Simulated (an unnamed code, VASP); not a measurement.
# LuH2 in two plane-wave programs

Wanted: the spread between two codes on one cell, functional and k mesh. The cell is taken from a series of runs on this material, whose earlier steps may have relaxed, scaled, displaced or heated it; both programs get it as it stands.

Program: the unnamed code. Level of theory: plane waves, with VASP 6.6.1 beside it; PBE with D3(BJ). Results are calculated unless marked as measured.

### Step 1. Starting point

Symmetry: Fm-3m, No. 225, cubic system. Conventional cell: a = 5.033 Å, b = 5.033 Å, c = 5.033 Å, α = 90.00°, β = 90.00°, γ = 90.00°. Lu has 8 H at 2.18 Å nearest. Nearest to H lie 4 Lu at 2.18 Å. Farther neighbours are not listed.

### Step 2. The unnamed code: relaxation of cell and atoms, PBE with D3(BJ)

The unnamed code runs on its default PAW (the set named soft_2) files.

The relaxed volume is the usual yardstick between codes: in a stiff, nearly cubic crystal its relative difference is about their pressure difference at one cell divided by the bulk modulus.

File input.yaml:

```yaml
crystal:
  lattice:
    - [0.0, 2.5165, 2.5165]
    - [2.5165, 0.0, 2.5165]
    - [2.5165, 2.5165, 0.0]
  atoms:
    - { symbol: Lu, position: [0.0, 0.0, 0.0] }
    - { symbol: H, position: [0.25, 0.25, 0.25] }
    - { symbol: H, position: [0.75, 0.75, 0.75] }
kpoints:
  mp_grid: { grid: [12, 12, 12] }
hamiltonian:
  xc: pbe
  dispersion: d3bj
scf:
  occupations: { method: gaussian, width: 0.1 }
output:
  forces: true
  stress: true
  eigenvalues: true
relax:
  adjacent_minimum: "off"
  f_tol: 0.005
  max_steps: 60
  cell: { stress_tol: 0.03 }
```

On the command line:

```console
> dft run input.yaml --threads 4 --pin off --max-ram 8192MiB --backend cpu --events-out ev --progress --plain --runs-dir out
```

Numbers of over 12 decimals in the logs are rounded to 6 here.

The log of the run:

```text
Engine: dft, aarch64-unknown-linux-gnu
Pseudopotentials: kind: paw
Pseudopotential: Lu, paw, valence charge 25, recommended cutoff 420 eV (normal), Lu.paw
Pseudopotential: H, paw, valence charge 1, recommended cutoff 420 eV (normal), H.paw
Functional definition: PBE
  parameter kappa = 0.804
  parameter beta = 0.066725
  exchange = pbe_x(kappa = kappa, mu = beta*pi^2/3)
  correlation = pbe_c(beta = beta)
Crystal: 3 atoms, lattice volume = 31.873 Å³
Basis set: ecut = 420 eV, 609 PW (Γ), exchange–correlation on 48×48×48 points (8 copies of the dense FFT grid, shifted against one another)
Bands: 18, of which v1, the nominal top of the filled ones, is band 14 counted from 1 (13 counted from 0)
Symmetry: 48 space group operations
Space group: Fm-3m (ITA 225), of the structure as read, at distance tolerance 3.2e-5 Å
k-points: 72 of 1728
Non-local potential: Lu, projectors of the file, l = 0: 3, l = 1: 2, l = 2: 2, l = 3: 3
Non-local potential: H, projectors of the file, l = 0: 2, l = 1: 1
PAW form: soft (Blöchl's): semilocal exchange-correlation on the pseudo side does not see the compensation charge
PAW one-centre angular grid: Lu, 590 points (default); XC on 64 Gauss nodes
PAW one-centre angular grid: H, 110 points (default); XC on 64 Gauss nodes
Initial density: superposition of atomic densities (neutral atoms: chi_scale 0, normalization atom), corrected by the library's trained network
Initial wavefunctions: pseudopotential atomic-orbital guess
Functional: x = pbe(κ = 0.804, μ = 0.219515), c = pbe(β = 0.066725)
SCF iter   1: F=—  HF=-14766.713644 eV  |F-HF|=—  |Δ(HF+E_count)|=         —  Δρ=6.09e-4  dr2=5.57e-5  ethr=1.77e-3  ⟨swp⟩=5.2  Hψ=7420  notcnv=0
preconditioner: auto → none  [insulator: Δε(μ)=0.270 eV  Ē_g=14.364 eV  σ=0.100 eV  W_gap=0.68  n_scr=14 (ndim 8)  ℏωp=32.9 eV  f_vac=0.000  D(μ)=0.45/eV (n_scr^D=0)  ε∞_Penn≈6.2]
SCF iter   2: F=—  HF=-14766.711728 eV  |F-HF|=—  |Δ(HF+E_count)|=   1.92e-3  Δρ=3.84e-4  dr2=2.17e-5  ethr=2.06e-7  ⟨swp⟩=4.7  Hψ=4881  notcnv=0  defer=8
SCF iter   3: F=—  HF=-14766.711782 eV  |F-HF|=—  |Δ(HF+E_count)|=   5.38e-5  Δρ=1.99e-4  dr2=6.46e-6  ethr=8.03e-8  ⟨swp⟩=3.5  Hψ=2950  notcnv=0  defer=8
SCF iter   4: F=—  HF=-14766.711794 eV  |F-HF|=—  |Δ(HF+E_count)|=   1.19e-5  Δρ=3.79e-5  dr2=2.14e-7  ethr=2.39e-8  ⟨swp⟩=3.3  Hψ=2951  notcnv=0  defer=8
iter 5 did not close the SCF: its close was put off for the readings that it lacked (scf_convergence_deferred on its scf_iter line)
SCF iter   5: F=-14766.711794 eV  HF=-14766.711794 eV  |F-HF|=1.89e-8  |Δ(HF+E_count)|=   3.60e-7  Δρ=1.08e-5  dr2=1.71e-8  ethr=7.94e-10  ⟨swp⟩=3.2  Hψ=2911  notcnv=0  defer=8
SCF iter   6: F=-14766.711794 eV  HF=-14766.711794 eV  |F-HF|=3.73e-10  |Δ(HF+E_count)|=   2.08e-8  Δρ=1.46e-6  dr2=2.28e-10  ethr=6.34e-11  ⟨swp⟩=7.0  Hψ=7635  notcnv=0
SCF 1 converged in 6 iterations: F = -14766.711794 eV  dr2 = 2.28e-10
  greatest PAW one-centre occupation: 0.998 electrons in one spin orbital (limit 2), on the Lu atom at site 0 (counted from 0), in its partial waves of l = 0
relax step   1: F+E_penalty+E_count = -14766.71179446 eV  Δ(F+E_penalty+E_count) = +0.000e0 eV  max|allowed force component| = 1.205e-19 eV/Å  Δτ_max = 0.0000 Å  P = -3.709 GPa  Ω = 31.873 Å³  (6 SCF iters, dr2 threshold 1.00e-7 eV, accepted)
[...]
relax step   2: F+E_penalty+E_count = -14766.66771028 eV  Δ(F+E_penalty+E_count) = +4.408e-2 eV  max|allowed force component| = 3.614e-19 eV/Å  Δτ_max = 0.0000 Å  P = +9.152 GPa  Ω = 28.209 Å³  energy of the carried Pulay correction = +4.051e-3 eV  (6 SCF iters, dr2 threshold 3.00e-7 eV, rejected (line search))
[...]
relax step   3: F+E_penalty+E_count = -14766.72824997 eV  Δ(F+E_penalty+E_count) = -1.646e-2 eV  max|allowed force component| = 1.927e-19 eV/Å  Δτ_max = 0.0000 Å  P = -0.437 GPa  Ω = 30.722 Å³  energy of the carried Pulay correction = +1.221e-3 eV  (9 SCF iters, accepted)
[...]
relax step   4: F+E_penalty+E_count = -14766.72859930 eV  Δ(F+E_penalty+E_count) = -3.493e-4 eV  max|allowed force component| = 1.754e-19 eV/Å  Δτ_max = 0.0000 Å  P = +0.026 GPa  Ω = 30.575 Å³  energy of the carried Pulay correction = +1.381e-3 eV  (5 SCF iters, dr2 threshold 3.00e-7 eV, accepted)
[...]
relax step   5: F+E_penalty+E_count = -14766.72728960 eV  Δ(F+E_penalty+E_count) = +1.310e-3 eV  max|allowed force component| = 4.216e-19 eV/Å  Δτ_max = 0.0000 Å  P = +0.009 GPa  Ω = 30.575 Å³  stress off target by 8.91e-3 GPa  SCF on the basis re-selected at this cell (its energy is not comparable with the rows above)  (6 SCF iters)
basis re-selected at this cell: Δ(F+E_penalty+E_count) = +1.310e-3 eV, ΔP = -0.017 GPa vs the last step (what re-selecting the basis moved, of the pressure what is left beyond the Pulay correction that the steps carried, after the strain that the cell walked since its last selection, with what the two solves' SCF thresholds leave and, on support functions, any second-order correction that the steps lacked; it is no m [...]
SCF converged after 6 iterations
Free energy (F): -14766.727290 eV
Harris-Foulkes:  -14766.727290 eV  (|F-HF|=7.28e-12)
Internal energy: -14766.725024 eV  (E = F + TS)
E sigma→0 (E₀):  -14766.726157 eV
Entropy (-TS):   -0.002266 eV (-0.755 meV/atom)
Fermi energy:    13.857004 eV
--- Per-component energies (eV) ---
  E_band       = 13.415650
  E_kinetic    = 450.559620
  E_local      = -6701.476335  (includes V_loc(G=0)·N_el)
  E_nonlocal   = 577.345757
  E_hartree    = 2809.998829
  E_xc         = -238.733579
  E_vxc        = -285.000747  (∫ρ·V_xc dr)
  E_paw        = -7374.628454  (= ΣΔE_a)
  E_vpaw       = 351.992239  (= ΣTr[D̂ρ^β])
  E_aug_tail   = -0.002566  (compensation charges beyond the density's cutoff)
  E_ewald      = -4289.196095
  E_disp       = -0.592199  (pairwise vdW)
  E_smearing   = -0.002266  (= −TS)
  E_closure    = -0.000000  (closes the sum)
  Σ components = -14766.727290   (vs F -14766.727290, Δ=0.00e0)
--- Forces (eV/Å), atoms counted from 1 ---
  atom   1  Lu    -0.00000000     0.00000000     0.00000000
  atom   2  H     -0.00000000     0.00000000     0.00000000
  atom   3  H      0.00000000    -0.00000000    -0.00000000
  max |Σ_I F_I| component: 1.26e-19 eV/Å
--- Stress (GPa, compression-positive) ---
        0.008913       0.000000       0.000000
       -0.000000       0.008913       0.000000
        0.000000       0.000000       0.008913
  P = ⅓ Tr σ = 0.0089 GPa (0.089 kbar)
--- Band table (eV; the first three rows and the last of 72) ---
  k-point 0: bands = [... 10 lower, 9.1664, 9.1664, 13.3964, 15.3728, 15.3728, 15.3728, 18.3123, 18.3123]
  k-point 1: bands = [... 10 lower, 9.1605, 9.1666, 12.6619, 15.4678, 15.4678, 16.3046, 18.1943, 18.1943]
  k-point 2: bands = [... 10 lower, 9.1455, 9.1671, 11.6194, 15.6785, 15.6785, 17.8503, 18.0071, 18.0071]
  k-point 71: bands = [... 10 lower, 9.1294, 9.4474, 9.4474, 12.8023, 15.7863, 20.2385, 20.6954, 20.6954]
--- Relaxed structure (4 steps of the walk, 3 accepted, 1 SCFs on fresh bases) ---
  F+E_penalty+E_count = -14766.72728960 eV   max|allowed force component| = 4.216e-19 eV/Å   (the final SCF, on the basis selected at the relaxed cell)
  cell:  # Å, volume = 30.5751 Å³
    - [0, 2.481871, 2.481871]
    - [2.481871, 0, 2.481871]
    - [2.481871, 2.481871, 0]
  atoms:
    - { symbol: Lu, position: [0, 0, 0] }
    - { symbol: H, position: [0.25, 0.25, 0.25] }
    - { symbol: H, position: [0.75, 0.75, 0.75] }
```

Elapsed: 3.8 s, on 4 threads of Arm Neoverse V2, shared host; peak memory 0.35 GiB.

### Step 3. VASP: relaxation of cell and atoms, PBE with D3(BJ)

The same cell, functional, mesh and smearing now go to VASP, with its own data sets.

Lines of VASP's logs that name or quote its potential files are left out.

File INCAR:

```
SYSTEM = LuH2
  PREC = Accurate
  ENCUT = 600
  EDIFF = 1E-6
  ISMEAR = 0
  SIGMA = 0.1
  LREAL = .False.
  LASPH = .True.
  NELM = 100
  ALGO = Normal
  ISIF = 3
  LWAVE = .False.
  LCHARG = .False.
  GGA = PE
  IVDW = 12
  IBRION = 2
  NSW = 80
  EDIFFG = -0.005
```

File POSCAR:

```
LuH2
1.0
    0.0000000000      2.5165000000      2.5165000000
    2.5165000000      0.0000000000      2.5165000000
    2.5165000000      2.5165000000      0.0000000000
Lu H
1 2
Direct
    0.0000000000      0.0000000000      0.0000000000
    0.2500000000      0.2500000000      0.2500000000
    0.7500000000      0.7500000000      0.7500000000
```

File KPOINTS:

```
Automatic mesh
0
Gamma
  12 12 12
  0 0 0
```

PAW data sets: Lu and H (PBE family, release 64).

On the command line:

```console
> mpirun -np 1 vasp_std > vasp.out
```

The log of the run:

```text
[banner, memory and clock lines left out]
POSCAR found type information on POSCAR LuH
 POSCAR found :  2 types and       3 ions
 LDA part: xc-table for (Slater+PW92), standard interpolation
 POSCAR, INCAR and KPOINTS ok, starting setup
 FFT: planning ... GRIDC
 FFT: planning ... GRID_SOFT
 FFT: planning ... GRID
 WAVECAR not read
 entering main loop
N       E                     dE             d eps       ncg     rms          rms(c)
DAV:   1     0.960178816392E+02    0.96018E+02   -0.12259E+04  2968   0.565E+03
DAV:   2    -0.758704959470E+01   -0.10360E+03   -0.10223E+03  2492   0.383E+02
DAV:   3    -0.137990292549E+02   -0.62120E+01   -0.61753E+01  3008   0.833E+01
DAV:   4    -0.140670219670E+02   -0.26799E+00   -0.26755E+00  3981   0.124E+01
DAV:   5    -0.140694293557E+02   -0.24074E-02   -0.24068E-02  3219   0.127E+00    0.718E+00
DAV:   6    -0.134367796303E+02    0.63265E+00   -0.11107E+00  4182   0.252E+01    0.363E+00
DAV:   7    -0.132545191568E+02    0.18226E+00   -0.50584E-01  3788   0.986E+00    0.611E-01
DAV:   8    -0.132580575615E+02   -0.35384E-02   -0.79253E-02  3168   0.232E+00    0.235E-01
DAV:   9    -0.132588659768E+02   -0.80842E-03   -0.43532E-03  4054   0.108E+00    0.606E-02
DAV:  10    -0.132587940669E+02    0.71910E-04   -0.81824E-04  3965   0.452E-01    0.554E-02
DAV:  11    -0.132588386517E+02   -0.44585E-04   -0.91906E-05  3623   0.138E-01    0.241E-02
DAV:  12    -0.132588330134E+02    0.56382E-05   -0.24171E-05  3864   0.750E-02    0.406E-03
DAV:  13    -0.132588326673E+02    0.34615E-06   -0.34809E-06  3125   0.406E-02
   1 F= -.13825644E+02 E0= -.13824506E+02  d E =-.138256E+02
[...]
2 F= -.13837654E+02 E0= -.13836519E+02  d E =-.120100E-01
[...]
3 F= -.13837794E+02 E0= -.13836660E+02  d E =-.121504E-01
[...]
4 F= -.13837811E+02 E0= -.13836677E+02  d E =-.121674E-01
[...]
5 F= -.13837768E+02 E0= -.13836634E+02  d E =-.121242E-01
[...]
6 F= -.13837805E+02 E0= -.13836671E+02  d E =-.121618E-01
       N       E                     dE             d eps       ncg     rms          rms(c)
DAV:   1    -0.132492976351E+02    0.20195E-04   -0.12750E-05  3598   0.890E-02    0.737E-03
DAV:   2    -0.132492964337E+02    0.12014E-05   -0.30228E-06  2195   0.682E-02    0.279E-03
DAV:   3    -0.132492962772E+02    0.15650E-06   -0.99962E-07  2324   0.126E-02
   7 F= -.13837806E+02 E0= -.13836672E+02  d E =-.422789E-06
[... lines that VASP prints between these steps are left out, but for these:]
 ZBRENT: interpolating
 ZBRENT: interpolating
 ZBRENT: interpolating
 ZBRENT: accuracy reached
 reached required accuracy - stopping structural energy minimisation
```

Parts of OUTCAR (step 3):

```text
 ion  position               nearest neighbor table
   1  0.000  0.000  0.000-   3 2.18   3 2.18   3 2.18   2 2.18   2 2.18   2 2.18   3 2.18   2 2.18

   2  0.250  0.250  0.250-   1 2.18   1 2.18   1 2.18   1 2.18
   3  0.750  0.750  0.750-   1 2.18   1 2.18   1 2.18   1 2.18

----------------------------------------------------------------------------------------

  volume of cell :      31.8728

  direct lattice vectors                    reciprocal lattice vectors
     0.000000000  2.516500000  2.516500000    -0.198688655  0.198688655  0.198688655
     2.516500000  0.000000000  2.516500000     0.198688655 -0.198688655  0.198688655
     2.516500000  2.516500000  0.000000000     0.198688655  0.198688655 -0.198688655

 Following reciprocal coordinates:
            Coordinates               Weight
  0.000000  0.000000  0.000000      1.000000
  0.083333  0.000000  0.000000      8.000000
  0.166667  0.000000  0.000000      8.000000
  0.250000  0.000000  0.000000      8.000000
  0.333333  0.000000  0.000000      8.000000
  0.416667  0.000000  0.000000      8.000000
  0.500000  0.000000  0.000000      4.000000
  0.083333  0.083333  0.000000      6.000000
  0.166667  0.083333  0.000000     24.000000
  0.250000  0.083333  0.000000     24.000000
  0.333333  0.083333  0.000000     24.000000
  0.416667  0.083333  0.000000     24.000000
  0.500000  0.083333  0.000000     24.000000
 -0.416667  0.083333  0.000000     24.000000
[...]
6      -2.3742      2.00000
      7      -2.0429      2.00000
      8      -2.0416      2.00000
      9      -2.0138      2.00000
     10      -1.9802      2.00000
     11      -1.9741      2.00000
     12      -1.9637      2.00000
     13      -1.1223      2.00000
     14       3.8864      0.00000
     15       4.4977      0.00000
     16       8.3964      0.00000
     17       8.7022      0.00000

 k-point    14 :      -0.4167    0.0833    0.0000
  band No.  band energies     occupation
      1     -53.2361      2.00000
      2     -24.2371      2.00000
      3     -23.8531      2.00000
      4     -23.8271      2.00000
      5      -3.8892      2.00000
      6      -2.3796      2.00000
      7      -2.0435      2.00000
      8      -2.0387      2.00000
      9      -2.0142      2.00000
     10      -1.9803      2.00000
     11      -1.9776      2.00000
     12      -1.9634      2.00000
     13      -1.1180      2.00000
     14       3.9229      0.00000
     15       4.5199      0.00000
     16       8.2453      0.00000
     17       8.4685      0.00000

 k-point    15 :      -0.3333    0.0833    0.0000
  band No.  band energies     occupation
      1     -53.2398      2.00000
      2     -24.1705      2.00000
      3     -23.8469      2.00000
      4     -23.8134      2.00000
      5      -4.2776      2.00000
      6      -2.4030      2.00000
      7      -2.0384      2.00000
      8      -2.0283      2.00000
      9      -2.0209      2.00000
     10      -1.9889      2.00000
     11      -1.9870      2.00000
     12      -1.9632      2.00000
     13      -1.0136      2.00000
     14       4.1159      0.00000
     15       4.6741      0.00000
     16       7.3279      0.00000
     17       8.2897      0.00000

 k-point    16 :      -0.2500    0.0833    0.0000
  band No.  band energies     occupation
      1     -53.2456      2.00000
      2     -24.0639      2.00000
      3     -23.8317      2.00000
      4     -23.7964      2.00000
      5      -4.9390      2.00000
      6      -2.4099      2.00000
      7      -2.0391      2.00000
      8      -2.0198      2.00000
      9      -2.0164      2.00000
     10      -2.0000      2.00000
     11      -1.9936      2.00000
     12      -1.9634      2.00000
     13      -0.6300      2.00000
     14       4.3748      0.00000
     15       4.8656      0.00000
     16       6.5578      0.00000
     17       7.6637      0.00000

 [... further k-points ...]

------------------------ aborting loop because EDIFF is reached ----------------------------------------

 Edisp (eV)   -0.58851

 E8    (eV) :    -0.2596

  FORCE on cell =-STRESS in cart. coord.  units (eV):
  Direction    XX          YY          ZZ          XY          YZ          ZX
  --------------------------------------------------------------------------------------
  augment    93.98151    93.98151    93.98151    -0.00005    -0.00005    -0.00005
  -------------------------------------------------------------------------------------
  Total      -0.00128    -0.00128    -0.00128    -0.00000    -0.00000     0.00000
  in kB      -0.06673    -0.06673    -0.06673    -0.00000    -0.00000     0.00000
  external pressure =       -0.07 kB  Pullay stress =        0.00 kB

 VOLUME and BASIS-vectors are now :
 -----------------------------------------------------------------------------
  energy-cutoff  :      600.00
  volume of cell :       30.75
      direct lattice vectors                 reciprocal lattice vectors
    -0.000000000  2.486573984  2.486573984    -0.201079881  0.201079881  0.201079881
     2.486573984  0.000000000  2.486573984     0.201079881 -0.201079881  0.201079881
     2.486573984  2.486573984 -0.000000000     0.201079881  0.201079881 -0.201079881

 POSITION                                       TOTAL-FORCE (eV/Angst)
 -----------------------------------------------------------------------------------
      0.00000      0.00000      0.00000         0.000000     -0.000000      0.000000
      1.24329      1.24329      1.24329         0.000000      0.000000      0.000000
      3.72986      3.72986      3.72986        -0.000000     -0.000000     -0.000000
 -----------------------------------------------------------------------------------
    total drift:                               -0.000000     -0.000000     -0.000000

  FREE ENERGIE OF THE ION-ELECTRON SYSTEM (eV)
  ---------------------------------------------------
  free  energy   TOTEN  =       -13.8378058982 eV

  energy  without entropy=      -13.8355377811  energy(sigma->0) =      -13.83667184

 reached required accuracy - stopping structural energy minimisation

[... 8 further parts left out ...]
```

CONTCAR:

```
LuH2
   1.00000000000000
    -0.0000000000000000    2.4865739840953602    2.4865739840953602
     2.4865739840953602    0.0000000000000000    2.4865739840953602
     2.4865739840953602    2.4865739840953602   -0.0000000000000000
  Lu              H
     1     2
Direct
     0.0000000000000000    0.0000000000000000    0.0000000000000000
     0.2500000000000000    0.2500000000000000    0.2500000000000000
     0.7500000000000000    0.7500000000000000    0.7500000000000000
```

### Step 4. Comparison

Known differences besides the potentials themselves: the cutoff is 420 eV in the unnamed code and 600 eV in VASP; the unnamed code adds a Pulay correction to the stress that steers its cell, VASP none. Total energies have different zeros and are not compared.

Both answers:

```tsv
quantity	unnamed code	VASP	difference
volume (Å³)	30.58	30.75	-0.57 %
edge a after relaxation, in the typed setting (Å)	3.510	3.517	-0.19 %
```

### Step 5. What came out

| Property | Result |
| --- | --- |
| difference in volume (relaxation of cell and atoms, PBE with D3(BJ)) | -0.57 % |

What this shows: The difference in volume is -0.57 % (relaxation of cell and atoms, PBE with D3(BJ)), within the 1.2 % picked in this series as the mark of a large difference, as far as the stopping tolerances let one tell. How closely two codes agree says nothing of how well the functional describes the real material.

[Lines on the potential files, build, host, timing and source positions are cut from VASP's logs without a mark.]

[Logs are printed without paths, hosts, clocks, repeated set-up lines and the standing remarks that a program may print on its own settings, such as how far it seeks lower states.]

[Hosts, paths, dates, database ids (printed as entryN), source tags and the programs' standing remarks are cut or masked in the printed files.]

[VASP runs that did not converge can be left out without a line of their own.]
